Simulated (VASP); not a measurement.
# TiTeSe in VASP: reference runs

Reference runs on TiTeSe: the cell as given.

Program: VASP 6.6.1. These are calculated values, not measurements. Logs are shortened: lines on timing, memory, paths and dates and some standing lists are left out, and cuts for length are marked.

**1. The cell of the first run**

The cell holds a slab with vacuum, 12 atoms: a = 3.685 Å, b = 6.635 Å, c = 26.702 Å, α = 90.00°, β = 90.00°, γ = 90.00°.

**2. Single point, PBE (the (1 0 0) slab of TiTeSe, cut from the database cell, not relaxed)**

File INCAR:

```
PREC     = Accurate       # precision mode
ENCUT    = 520            # plane-wave cutoff, eV
EDIFF    = 1E-7           # SCF threshold, eV
ISMEAR   = -1             # smearing method
SIGMA    = 0.05           # smearing width, eV
LREAL    = False          # projectors in reciprocal space
LASPH    = True           # aspherical terms in the spheres
NELM     = 80             # most SCF steps
ALGO     = Normal         # electronic algorithm
ISIF     = 2              # what is computed and relaxed
LWAVE    = False          # write WAVECAR
LCHARG   = True           # write CHGCAR
LDIPOL   = True         
IDIPOL   = 3            
DIPOL    = 0.5 0.5 0.500
GGA      = PE             # functional
LELF     = True           # ELF
LVHAR    = True         
LVACPOTAV= True         
NBANDS   = 60             # bands
```

File KPOINTS:

```
regular mesh
0
Gamma
  7 4 1
```

File POSCAR:

```
TiTeSe
1.0
    3.6851279116      0.0000000000      0.0000000000
    0.0000000000      6.6347506049      0.0000000000
    0.0000000000      0.0000000000     26.7018527334
Te Ti Se
4 4 4
Direct
    0.0000000050      0.7483320600      0.2808793860
    0.5000000050      0.7483320600      0.4003997211
    0.0000000050      0.7483320600      0.5199200563
    0.5000000050      0.7483320600      0.6394403914
    0.5000000000      0.0212846100      0.3207194973
    0.0000000000      0.0212846100      0.4402398324
    0.5000000000      0.0212846100      0.5597601676
    0.0000000000      0.0212846100      0.6792805027
    0.9999999950      0.2303823200      0.3605596086
    0.4999999950      0.2303823200      0.4800799437
    0.9999999950      0.2303823200      0.5996002789
    0.4999999950      0.2303823200      0.7191206140
```

Potentials or basis: VASP PAW PBE potentials, release 64 (Te, Ti_sv, Se).

Started as:

```bash
$ cat potpaw_PBE.64/Te/POTCAR potpaw_PBE.64/Ti_sv/POTCAR potpaw_PBE.64/Se/POTCAR > POTCAR
$ mpirun -np 1 vasp_std > vasp.out
```

OUTCAR:

```text
PREC = Accurate
   ENCUT = 520
   EDIFF = 1E-7
   ISMEAR = -1
   LREAL = False
   LASPH = True
   NELM = 80
   ISIF = 2
   GGA = PE

 ion  position               nearest neighbor table
   1  0.000  0.748  0.281-   5 2.79   5 2.79
   2  0.500  0.748  0.400-   6 2.79   5 2.79   6 2.79
   3  0.000  0.748  0.520-   7 2.79   7 2.79   6 2.79
   4  0.500  0.748  0.639-   8 2.79   7 2.79   8 2.79
   5  0.500  0.021  0.321-   9 2.54   9 2.54   1 2.79   2 2.79   1 2.79
   6  0.000  0.021  0.440-  10 2.54   9 2.54  10 2.54   2 2.79   2 2.79   3 2.79
   7  0.500  0.021  0.560-  11 2.54  11 2.54  10 2.54   3 2.79   4 2.79   3 2.79
   8  0.000  0.021  0.679-  12 2.54  11 2.54  12 2.54   4 2.79   4 2.79
   9  1.000  0.230  0.361-   5 2.54   6 2.54   5 2.54
  10  0.500  0.230  0.480-   6 2.54   6 2.54   7 2.54
  11  1.000  0.230  0.600-   7 2.54   8 2.54   7 2.54
  12  0.500  0.230  0.719-   8 2.54   8 2.54

  LATTYP: Found a simple orthorhombic cell.
 ALAT       =     3.6851279116
 B/A-ratio  =     1.8004125675
 C/A-ratio  =     7.2458414942

  Lattice vectors:

 A1 = (   3.6851279116,   0.0000000000,   0.0000000000)
 A2 = (   0.0000000000,   6.6347506049,   0.0000000000)
 A3 = (   0.0000000000,   0.0000000000,  26.7018527334)

Analysis of symmetry for initial positions (statically):
=====================================================================
 Subroutine PRICEL returns:
 Original cell was already a primitive cell.

 Routine SETGRP: Setting up the symmetry group for a
 simple orthorhombic supercell.

 Subroutine GETGRP returns: Found  2 space group operations
 (whereof  2 operations were pure point group operations)
 out of a pool of  8 trial point group operations.

The static configuration has the point symmetry C_1h.

Analysis of symmetry for dynamics (positions and initial velocities):
=====================================================================
 Subroutine PRICEL returns:
 Original cell was already a primitive cell.

 Routine SETGRP: Setting up the symmetry group for a
 simple orthorhombic supercell.

 Subroutine GETGRP returns: Found  2 space group operations
 (whereof  2 operations were pure point group operations)
 out of a pool of  8 trial point group operations.

The dynamic configuration has the point symmetry C_1h.

 Subroutine INISYM returns: Found  2 space group operations
 (whereof  2 operations are pure point group operations),
 and found     1 'primitive' translations

----------------------------------------------------------------------------------------

                                     Primitive cell

  volume of cell :     652.8578

  direct lattice vectors                    reciprocal lattice vectors
     3.685127912  0.000000000  0.000000000     0.271361001  0.000000000  0.000000000
     0.000000000  6.634750605  0.000000000     0.000000000  0.150721566  0.000000000
     0.000000000  0.000000000 26.701852733     0.000000000  0.000000000  0.037450585

  length of vectors
     3.685127912  6.634750605 26.701852733     0.271361001  0.150721566  0.037450585

  position of ions in fractional coordinates (direct lattice)
     0.000000005  0.748332060  0.280879386
     0.500000005  0.748332060  0.400399721
     0.000000005  0.748332060  0.519920056
     0.500000005  0.748332060  0.639440391
     0.500000000  0.021284610  0.320719497
     0.000000000  0.021284610  0.440239832
     0.500000000  0.021284610  0.559760168
     0.000000000  0.021284610  0.679280503
     0.999999995  0.230382320  0.360559609
     0.499999995  0.230382320  0.480079944
     0.999999995  0.230382320  0.599600279
     0.499999995  0.230382320  0.719120614

  ion indices of the primitive-cell ions
   primitive index   ion index
                 1           1
                 2           2
                 3           3
                 4           4
                 5           5
                 6           6
                 7           7
                 8           8
                 9           9
                10          10
                11          11
                12          12

----------------------------------------------------------------------------------------

 KPOINTS: regular mesh

Automatic generation of k-mesh.
 Grid dimensions read from file:
 generate k-points for:    7    4    1

 Generating k-lattice:

  Cartesian coordinates                     Fractional coordinates (reciprocal lattice)
     0.038765857  0.000000000  0.000000000     0.142857143  0.000000000  0.000000000
     0.000000000  0.037680391  0.000000000     0.000000000  0.250000000  0.000000000
     0.000000000  0.000000000  0.037450585     0.000000000  0.000000000  1.000000000

  Length of vectors
     0.038765857  0.037680391  0.037450585

  Shift w.r.t. Gamma in fractional coordinates (k-lattice)
     0.000000000  0.000000000  0.000000000

 Subroutine IBZKPT returns following result:
 ===========================================

 Found     12 irreducible k-points:

 Following reciprocal coordinates:
            Coordinates               Weight
  0.000000  0.000000  0.000000      1.000000
  0.142857  0.000000  0.000000      2.000000
  0.285714  0.000000  0.000000      2.000000
  0.428571  0.000000  0.000000      2.000000
  0.000000  0.250000  0.000000      2.000000
  0.142857  0.250000  0.000000      4.000000
  0.285714  0.250000  0.000000      4.000000
  0.428571  0.250000  0.000000      4.000000
  0.000000  0.500000  0.000000      1.000000
  0.142857  0.500000  0.000000      2.000000
  0.285714  0.500000  0.000000      2.000000
  0.428571  0.500000  0.000000      2.000000
   k-points           NKPTS =     12   k-points in BZ     NKDIM =     12   number of bands    NBANDS=     60
   number of dos      NEDOS =    301   number of ions     NIONS =     12
   total plane-waves  NPLWV = 280000
   dimension x,y,z NGX =    28 NGY =   50 NGZ =  200
   dimension x,y,z NGXF=    56 NGYF=  100 NGZF=  400
   ions per type =               4   4   4
   NGX,Y,Z   is equivalent  to a cutoff of  12.63, 12.53, 12.45 a.u.
   NGXF,Y,Z  is equivalent  to a cutoff of  25.26, 25.06, 24.90 a.u.
 SYSTEM =  unknown system
   PREC   = accura    normal or accurate (medium, high low for compatibility)
   ISTART =      0    job   : 0-new  1-cont  2-samecut
   ICHARG =      2    charge: 1-file 2-atom 10-const
   ISPIN  =      1    spin polarized calculation?
   LNONCOLLINEAR =      F non collinear calculations
   LSORBIT =      F    spin-orbit coupling
   LASPH  =      T    aspherical Exc in radial PAW
   ENCUT  =  520.0 eV  38.22 Ry    6.18 a.u.   6.85 12.34 49.65*2*pi/ulx,y,z
   NELM   =     80;   NELMIN=  2; NELMDL= -5     # of ELM steps
   EDIFF  = 0.1E-06   stopping-criterion for ELM
   LREAL  =      F    real-space projection
   EDIFFG = 0.1E-05   stopping-criterion for IOM
   NSW    =      0    number of steps for IOM
   IBRION =     -1    ionic relax: 0-MD 1-quasi-New 2-CG
   NFREE  =      0    steps in history (QN), initial steepest desc. (CG)
   ISIF   =      2    stress and relaxation
   ISYM   =      2    0-nonsym 1-usesym 2-fastsym
   POTIM  = 0.5000    time-step for ionic-motion
   TEBEG  =    0.0;   TEEND  =   0.0 temperature during run
   PSTRESS=    0.0 pullay stress
   NELECT =      96.0000    total number of electrons
   NUPDOWN=      -1.0000    fix difference up-down
   EMIN   =  10.00;   EMAX   =-10.00  energy-range for DOS
   EFERMI =   0.00;   METHOD = LEGACY
   ISMEAR =    -1;   SIGMA  =   0.05  broadening in eV -4-tet -1-fermi 0-gaus
   EFERMI_NEDOS =   21; number of points for ismear=-14 and -15
   IALGO  =     38    algorithm
   IMIX   =      4    mixing-type and parameters
     AMIX     =   0.40;   BMIX     =  1.00
     AMIX_MAG =   1.60;   BMIX_MAG =  1.00
  volume/ion in A,a.u.               =      54.40       367.14
  Fermi-wavevector in a.u.,A,eV,Ry     =   0.864090  1.632894 10.158814  0.746652
  Thomas-Fermi vector in A             =   1.982136
   LORBIT       =      0    0 simple, 1 ext, 2 COOP (PROOUT), +10 PAW based schemes
   GGA     = PE    functional components
   LHFCALC =     F    Hartree Fock is set to
   AEXX    =    0.0000 exact exchange contribution
   IVDW    =     0    specifies the selected vdW correction
   LEPSILON=     F    determine dielectric tensor
   LRPA    =     F    only Hartree local field effects (RPA)
 non-spin polarized calculation
  energy-cutoff  :      520.00
  volume of cell :      652.86
 maximum number of plane-waves:     17664
 NGX is ok and might be reduce to    28
   NGX = 13   NGY = 25   NGZ = 99

 dipolmoment           0.000000      0.000000     -0.022859 electrons x Angstroem

 number of electron      95.9999981 magnetization

 dipolmoment           0.000000      0.000000      0.049031 electrons x Angstroem

 Free energy of the ion-electron system (eV)
  ---------------------------------------------------
  ext. energy  EPLUGINS =         0.00000000
  ---------------------------------------------------
  free energy    TOTEN  =       -67.17835499 eV

  energy without entropy =      -67.14522180  energy(sigma->0) =      -67.16178840

 E-fermi :  -0.0575     XC(G=0):  -5.1304

 val. band max:       -0.0677511466   @ k =   0.4286   0.5000   0.0000
 cond. band min:      -0.0312421719   @ k =   0.0000   0.2500   0.0000
 fundamental gap:      0.0365089748
 Fermi energy:        -0.0574508351

 k-point     1 :       0.0000    0.0000    0.0000
  band No.  band energies     occupation
      1     -57.8436      2.00000
      2     -57.8398      2.00000
      3     -57.7848      2.00000
      4     -57.7500      2.00000
      5     -34.1971      2.00000
      6     -34.1668      2.00000
[... 745 lines left out ...]
     59       1.2167      0.00000
     60       1.3009      0.00000

------------------------ aborting loop because EDIFF is reached ----------------------------------------

  FORCE on cell =-STRESS in cart. coord.  units (eV):
  Direction    XX          YY          ZZ          XY          YZ          ZX
  --------------------------------------------------------------------------------------
  -------------------------------------------------------------------------------------
  Total       -5.7059171     -1.0565046     -1.4622321      0.0000000     -0.3103863      0.0000000
  in kB      -14.0028833     -2.5927666     -3.5884619      0.0000000     -0.7617187      0.0000000
  external PRESSURE =      -6.7280373 kB  Pullay stress =       0.0000000 kB

 VOLUME and BASIS-vectors are now :
 -----------------------------------------------------------------------------
  energy-cutoff  :      520.00
  volume of cell :      652.86
      direct lattice vectors                 reciprocal lattice vectors
     3.685127912  0.000000000  0.000000000     0.271361001  0.000000000  0.000000000
     0.000000000  6.634750605  0.000000000     0.000000000  0.150721566  0.000000000
     0.000000000  0.000000000 26.701852733     0.000000000  0.000000000  0.037450585

 POSITION                                       TOTAL-FORCE (eV/Angst)
 -----------------------------------------------------------------------------------
      0.00000      4.96500      7.50000         0.000000      0.847424     -0.130032
      1.84256      4.96500     10.69141         0.000000      0.130845     -0.204120
      0.00000      4.96500     13.88283         0.000000     -0.198444     -0.073531
      1.84256      4.96500     17.07424         0.000000     -0.450402      0.371587
      1.84256      0.14122      8.56380         0.000000     -1.315604      0.592383
      0.00000      0.14122     11.75522         0.000000     -0.050925      0.189477
      1.84256      0.14122     14.94663         0.000000      0.021000     -0.295484
      0.00000      0.14122     18.13805         0.000000      1.578892     -0.200959
      3.68513      1.52853      9.62761         0.000000      0.272708     -0.409024
      1.84256      1.52853     12.81902         0.000000      0.198244      0.132579
      3.68513      1.52853     16.01044         0.000000      0.006903      0.349020
      1.84256      1.52853     19.20185         0.000000     -1.040642     -0.321895
 -----------------------------------------------------------------------------------
    total drift:                                0.000004     -0.000809     -0.000338

  FREE ENERGIE OF THE ION-ELECTRON SYSTEM (eV)
  ---------------------------------------------------
  free  energy   TOTEN  =       -67.1783549945 eV

  energy  without entropy=      -67.1452218029  energy(sigma->0) =      -67.16178840

 vacuum level on the upper side and lower side of the slab         5.122         4.759
```

Wall time 30 min (1 thread of Intel Xeon 6975P-C (Granite Rapids), shared host); peak memory 0.82 GiB.

What came out:

```
Free energy                     : -67.1784 eV
Largest force                   : 1.592 eV/Å
Band gap on the k mesh          : none (metal or under the smearing width)
Work function of the upper face : 5.18 eV
Work function of the lower face : 4.82 eV
```

Forces on the atoms (eV/Å):
```
Te   0.000  0.847 -0.130
Te   0.000  0.131 -0.204
Te   0.000 -0.198 -0.074
Te   0.000 -0.450  0.372
Ti   0.000 -1.316  0.592
Ti   0.000 -0.051  0.189
Ti   0.000  0.021 -0.295
Ti   0.000  1.579 -0.201
Se   0.000  0.273 -0.409
Se   0.000  0.198  0.133
Se   0.000  0.007  0.349
Se   0.000 -1.041 -0.322
```

Levels at points of the mesh, in eV from the Fermi level:
```csv
k point,band 44,band 45,band 46,band 47,band 48,band 49,band 50,band 51,band 52,band 53
"(0.00, 0.00, 0.00)",-0.70,-0.60,-0.26,-0.15,0.08,0.20,0.24,0.36,0.47,0.57
"(0.00, 0.50, 0.00)",-0.81,-0.56,-0.43,-0.15,-0.02,0.17,0.26,0.36,0.47,0.60
```

The run has no spin-orbit coupling, so splittings on Te are missing.
